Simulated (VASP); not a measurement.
# LuSe (Fm-3m) in VASP: further runs

The runs below take LuSe through single point, with r2SCAN.

All numbers are computed with VASP 6.6.1; they aren't measurements. Logs are shortened: lines on timing, memory, paths and dates and some standing lists are left out, and cuts for length are marked.

## 1. The cell of the first run

Symmetry: Fm-3m, No. 225, cubic system. Conventional cell: a = 5.493 Å, b = 5.493 Å, c = 5.493 Å, α = 90.00°, β = 90.00°, γ = 90.00°. Lu (site symmetry m-3m) has 6 Se at 2.75 Å within 3.6 Å. Se (site symmetry m-3m) has 6 Lu at 2.75 Å within 3.6 Å.

## 2. Single point, r2SCAN

POSCAR

```
LuSe
1.0
    0.0000000000      2.7465479300      2.7465479300
    2.7465479300      0.0000000000      2.7465479300
    2.7465479300      2.7465479300      0.0000000000
Lu Se
1 1
Direct
    0.0000000000      0.0000000000      0.0000000000
    0.5000000000      0.5000000000      0.5000000000
```

INCAR.step1

```
SYSTEM = LuSe
PREC = Accurate
ENCUT = 520
ISMEAR = -1
SIGMA = 0.1
LREAL = .False.
LASPH = .True.
NELM = 80
NBANDS = 22
GGA = PE
ALGO = Normal
EDIFF = 1E-4
LWAVE = .True.
LCHARG = .False.
```

INCAR.step2

```
SYSTEM = LuSe
PREC = Accurate
ENCUT = 520
EDIFF = 1E-7
ISMEAR = -1
SIGMA = 0.1
LREAL = .False.
LASPH = .True.
NELM = 80
ALGO = Normal
ISIF = 2
LWAVE = .False.
LCHARG = .False.
METAGGA = R2SCAN
LMIXTAU = .True.
NBANDS = 22
ISTART = 1
```

KPOINTS

```
Automatic mesh
0
Gamma
  10 10 10
  0 0 0
```

Potentials or basis: VASP PAW PBE potentials, release 64 (Lu, Se).

Started as:

```bash
$ cat potpaw_PBE.64/Lu/POTCAR potpaw_PBE.64/Se/POTCAR > POTCAR
$ cp INCAR.step1 INCAR
$ mpirun -np 1 vasp_std > vasp.out
$ cp INCAR.step2 INCAR
$ mpirun -np 1 vasp_std > vasp.out
```

OUTCAR:

```text
SYSTEM = LuSe
   PREC = Accurate
   ENCUT = 520
   EDIFF = 1E-7
   ISMEAR = -1
   LREAL = .False.
   LASPH = .True.
   NELM = 80
   ISIF = 2
   METAGGA = R2SCAN
   ISTART = 1

 ion  position               nearest neighbor table
   1  0.000  0.000  0.000-   2 2.75   2 2.75   2 2.75   2 2.75   2 2.75   2 2.75
   2  0.500  0.500  0.500-   1 2.75   1 2.75   1 2.75   1 2.75   1 2.75   1 2.75

  LATTYP: Found a face centered cubic cell.
 ALAT       =     5.4930958600

  Lattice vectors:

 A1 = (   0.0000000000,   2.7465479300,   2.7465479300)
 A2 = (   2.7465479300,   0.0000000000,   2.7465479300)
 A3 = (   2.7465479300,   2.7465479300,   0.0000000000)

Analysis of symmetry for initial positions (statically):
=====================================================================
 Subroutine PRICEL returns:
 Original cell was already a primitive cell.

 Routine SETGRP: Setting up the symmetry group for a
 face centered cubic supercell.

 Subroutine GETGRP returns: Found 48 space group operations
 (whereof 48 operations were pure point group operations)
 out of a pool of 48 trial point group operations.

The static configuration has the point symmetry O_h .

Analysis of symmetry for dynamics (positions and initial velocities):
=====================================================================
 Subroutine PRICEL returns:
 Original cell was already a primitive cell.

 Routine SETGRP: Setting up the symmetry group for a
 face centered cubic supercell.

 Subroutine GETGRP returns: Found 48 space group operations
 (whereof 48 operations were pure point group operations)
 out of a pool of 48 trial point group operations.

The dynamic configuration has the point symmetry O_h .

 Subroutine INISYM returns: Found 48 space group operations
 (whereof 48 operations are pure point group operations),
 and found     1 'primitive' translations

----------------------------------------------------------------------------------------

                                     Primitive cell

  volume of cell :      41.4373

  direct lattice vectors                    reciprocal lattice vectors
     0.000000000  2.746547930  2.746547930    -0.182046705  0.182046705  0.182046705
     2.746547930  0.000000000  2.746547930     0.182046705 -0.182046705  0.182046705
     2.746547930  2.746547930  0.000000000     0.182046705  0.182046705 -0.182046705
[... 73 lines left out ...]
   NGXF,Y,Z  is equivalent  to a cutoff of  25.68, 25.68, 25.68 a.u.
 SYSTEM =  LuSe
   PREC   = accura    normal or accurate (medium, high low for compatibility)
   ISTART =      1    job   : 0-new  1-cont  2-samecut
   ICHARG =      0    charge: 1-file 2-atom 10-const
   ISPIN  =      1    spin polarized calculation?
   LNONCOLLINEAR =      F non collinear calculations
   LSORBIT =      F    spin-orbit coupling
   LASPH  =      T    aspherical Exc in radial PAW
   ENCUT  =  520.0 eV  38.22 Ry    6.18 a.u.   7.22  7.22  7.22*2*pi/ulx,y,z
   NELM   =     80;   NELMIN=  2; NELMDL=  0     # of ELM steps
   EDIFF  = 0.1E-06   stopping-criterion for ELM
   LREAL  =      F    real-space projection
   EDIFFG = 0.1E-05   stopping-criterion for IOM
   NSW    =      0    number of steps for IOM
   IBRION =     -1    ionic relax: 0-MD 1-quasi-New 2-CG
   NFREE  =      0    steps in history (QN), initial steepest desc. (CG)
   ISIF   =      2    stress and relaxation
   ISYM   =      2    0-nonsym 1-usesym 2-fastsym
   POTIM  = 0.5000    time-step for ionic-motion
   TEBEG  =    0.0;   TEEND  =   0.0 temperature during run
   PSTRESS=    0.0 pullay stress
   NELECT =      31.0000    total number of electrons
   NUPDOWN=      -1.0000    fix difference up-down
   EMIN   =  10.00;   EMAX   =-10.00  energy-range for DOS
   EFERMI =   0.00;   METHOD = LEGACY
   ISMEAR =    -1;   SIGMA  =   0.10  broadening in eV -4-tet -1-fermi 0-gaus
   EFERMI_NEDOS =   21; number of points for ismear=-14 and -15
   IALGO  =     38    algorithm
   IMIX   =      4    mixing-type and parameters
     AMIX     =   0.40;   BMIX     =  1.00
     AMIX_MAG =   1.60;   BMIX_MAG =  1.00
  volume/ion in A,a.u.               =      20.72       139.82
  Fermi-wavevector in a.u.,A,eV,Ry     =   1.486158  2.808431 30.050706  2.208665
  Thomas-Fermi vector in A             =   2.599479
   LORBIT       =      0    0 simple, 1 ext, 2 COOP (PROOUT), +10 PAW based schemes
   METAGGA = R2SCAN    functional components
   LHFCALC =     F    Hartree Fock is set to
   AEXX    =    0.0000 exact exchange contribution
   IVDW    =     0    specifies the selected vdW correction
   LEPSILON=     F    determine dielectric tensor
   LRPA    =     F    only Hartree local field effects (RPA)
 non-spin polarized calculation
  energy-cutoff  :      520.00
  volume of cell :       41.44
 maximum number of plane-waves:      1139
 NGX is ok and might be reduce to    30
   NGX = 15   NGY = 15   NGZ = 15

 number of electron      31.0000003 magnetization

 Free energy of the ion-electron system (eV)
  ---------------------------------------------------
  ext. energy  EPLUGINS =         0.00000000
  ---------------------------------------------------
  free energy    TOTEN  =       -55.84963558 eV

  energy without entropy =      -55.82010518  energy(sigma->0) =      -55.83487038

 E-fermi :   6.4331     XC(G=0): -12.0593

 val. band max:        6.3402510631   @ k =   0.1000   0.0000   0.0000
 cond. band min:       6.4356886398   @ k =  -0.1000   0.1000   0.0000
 fundamental gap:      0.0954375767
 Fermi energy:         6.4330953124

 k-point     1 :       0.0000    0.0000    0.0000
  band No.  band energies     occupation
      1     -52.8079      2.00000
      2     -22.8383      2.00000
      3     -22.8382      2.00000
      4     -22.8382      2.00000
      5     -10.5762      2.00000
      6      -0.2502      2.00000
[... 589 lines left out ...]
     21      11.4983      0.00000
     22      14.7771      0.00000

 [... further k-points ...]
[... 5 lines left out ...]
  --------------------------------------------------------------------------------------
  -------------------------------------------------------------------------------------
  Total        1.8577146      1.8577146      1.8577146      0.0000000      0.0000000      0.0000000
  in kB       71.8287058     71.8287058     71.8287058      0.0000000      0.0000000      0.0000000
  external PRESSURE =      71.8287058 kB  Pullay stress =       0.0000000 kB

 VOLUME and BASIS-vectors are now :
 -----------------------------------------------------------------------------
  energy-cutoff  :      520.00
  volume of cell :       41.44
      direct lattice vectors                 reciprocal lattice vectors
     0.000000000  2.746547930  2.746547930    -0.182046705  0.182046705  0.182046705
     2.746547930  0.000000000  2.746547930     0.182046705 -0.182046705  0.182046705
     2.746547930  2.746547930  0.000000000     0.182046705  0.182046705 -0.182046705

 POSITION                                       TOTAL-FORCE (eV/Angst)
 -----------------------------------------------------------------------------------
      0.00000      0.00000      0.00000         0.000000      0.000000      0.000000
      2.74655      2.74655      2.74655        -0.000000     -0.000000      0.000000
 -----------------------------------------------------------------------------------
    total drift:                               -0.000000      0.000000      0.000000

  FREE ENERGIE OF THE ION-ELECTRON SYSTEM (eV)
  ---------------------------------------------------
  free  energy   TOTEN  =       -55.8496355781 eV

  energy  without entropy=      -55.8201051767  energy(sigma->0) =      -55.83487038
```

OSZICAR.step1:

```text
N       E                     dE             d eps       ncg     rms          rms(c)
DAV:   1     0.149340087543E+03    0.14934E+03   -0.12307E+04  2752   0.445E+03
DAV:   2     0.180622372230E+01   -0.14753E+03   -0.13800E+03  2368   0.497E+02
DAV:   3    -0.106569991431E+02   -0.12463E+02   -0.12193E+02  2350   0.906E+01
DAV:   4    -0.111681739184E+02   -0.51117E+00   -0.50861E+00  2850   0.167E+01
DAV:   5    -0.111840224349E+02   -0.15849E-01   -0.15844E-01  2626   0.280E+00    0.652E+00
DAV:   6    -0.110188371243E+02    0.16519E+00   -0.32472E-01  3384   0.256E+01    0.367E+00
DAV:   7    -0.109911613622E+02    0.27676E-01   -0.17634E-01  3228   0.432E+00    0.970E-01
DAV:   8    -0.109887613293E+02    0.24000E-02   -0.16887E-02  3332   0.276E+00    0.148E-01
DAV:   9    -0.109887967862E+02   -0.35457E-04   -0.16769E-03  3298   0.706E-01    0.717E-02
DAV:  10    -0.109888623464E+02   -0.65560E-04   -0.13157E-04  1860   0.192E-01
   1 F= -.10988862E+02 E0= -.10973580E+02  d E =-.305645E-01
```

It took 7.3 min on 1 thread of Intel Xeon 8259CL, shared host; peak memory 0.21 GiB.

Results:

```
Free energy            : -55.8496 eV
Pressure               : 7.2 GPa
Band gap on the k mesh : zero (an odd number of electrons rules out a gap without spin polarisation)
```

Levels at points of the mesh, in eV from the Fermi level:
| k point | band 13 | band 14 | band 15 | band 16 | band 17 | band 18 |
| --- | --- | --- | --- | --- | --- | --- |
| (0.00, 0.00, 0.00) | -3.40 | -3.40 | -3.40 | -0.33 | -0.33 | -0.33 |
| (0.50, 0.00, 0.00) | -6.46 | -5.83 | -5.83 | 1.80 | 2.88 | 2.91 |
| (0.50, 0.50, 0.00) | -6.46 | -4.58 | -4.58 | -2.65 | 1.69 | 2.04 |

Caveat: the cell stands under pressure; the PAW data sets were made with another functional, which shifts forces and pressure a little; spin-orbit coupling is left out, which moves the levels of the heavy elements.

## 3. Single point, r2SCAN

This run uses another cell than the first one, of 21.16 Å³/atom.

POSCAR

```
LuSe
1.0
    0.0000000000      2.7658904500      2.7658904500
    2.7658904500      0.0000000000      2.7658904500
    2.7658904500      2.7658904500      0.0000000000
Lu Se
1 1
Direct
    0.0000000000      0.0000000000      0.0000000000
    0.5000000000      0.5000000000      0.5000000000
```

INCAR.step1

```
SYSTEM = LuSe
ALGO = Normal
EDIFF = 1E-4
ENCUT = 520
GGA = PE
ISMEAR = -1
LASPH = .TRUE.
LCHARG = .FALSE.
LREAL = .FALSE.
LWAVE = .TRUE.
NBANDS = 22
NELM = 60
PREC = Accurate
SIGMA = 0.1
```

INCAR.step2

```
SYSTEM = LuSe
ALGO = Normal
EDIFF = 1E-6
ENCUT = 520
ISIF = 2
ISMEAR = -1
ISTART = 1
LASPH = .TRUE.
LCHARG = .FALSE.
LMIXTAU = .TRUE.
LREAL = .FALSE.
LWAVE = .FALSE.
METAGGA = R2SCAN
NBANDS = 22
NELM = 60
PREC = Accurate
SIGMA = 0.1
```

KPOINTS

```
k-points
0
G
  10 10 10
  0 0 0
```

Potentials or basis: VASP PAW PBE potentials, release 64 (Lu, Se).

Started as:

```bash
$ cat potpaw_PBE.64/Lu/POTCAR potpaw_PBE.64/Se/POTCAR > POTCAR
$ cp INCAR.step1 INCAR
$ mpirun -np 1 vasp_std > vasp.out
$ cp INCAR.step2 INCAR
$ mpirun -np 1 vasp_std > vasp.out
```

Wall time 5.9 min (1 thread of Intel Xeon 8259CL, shared host); peak memory 0.21 GiB.

The run converged. Its results:

| Quantity | Value |
| --- | --- |
| Free energy | -55.8836 eV |
| Pressure | 4.7 GPa |
| Band gap on the k mesh | zero (an odd number of electrons rules out a gap without spin polarisation) |

Levels at points of the mesh, in eV from the Fermi level:
```
           k point  band 13  band 14  band 15  band 16  band 17  band 18
(0.00, 0.00, 0.00)    -3.44    -3.44    -3.44    -0.31    -0.31    -0.31
(0.50, 0.00, 0.00)    -6.52    -5.78    -5.78     1.75     2.79     2.84
(0.50, 0.50, 0.00)    -6.52    -4.60    -4.60    -2.57     1.57     2.00
```

Caveat: the cell stands under pressure; the PAW data sets were made with another functional, which shifts forces and pressure a little; spin-orbit coupling is left out, which moves the levels of the heavy elements.

[end of part 1 of 2]
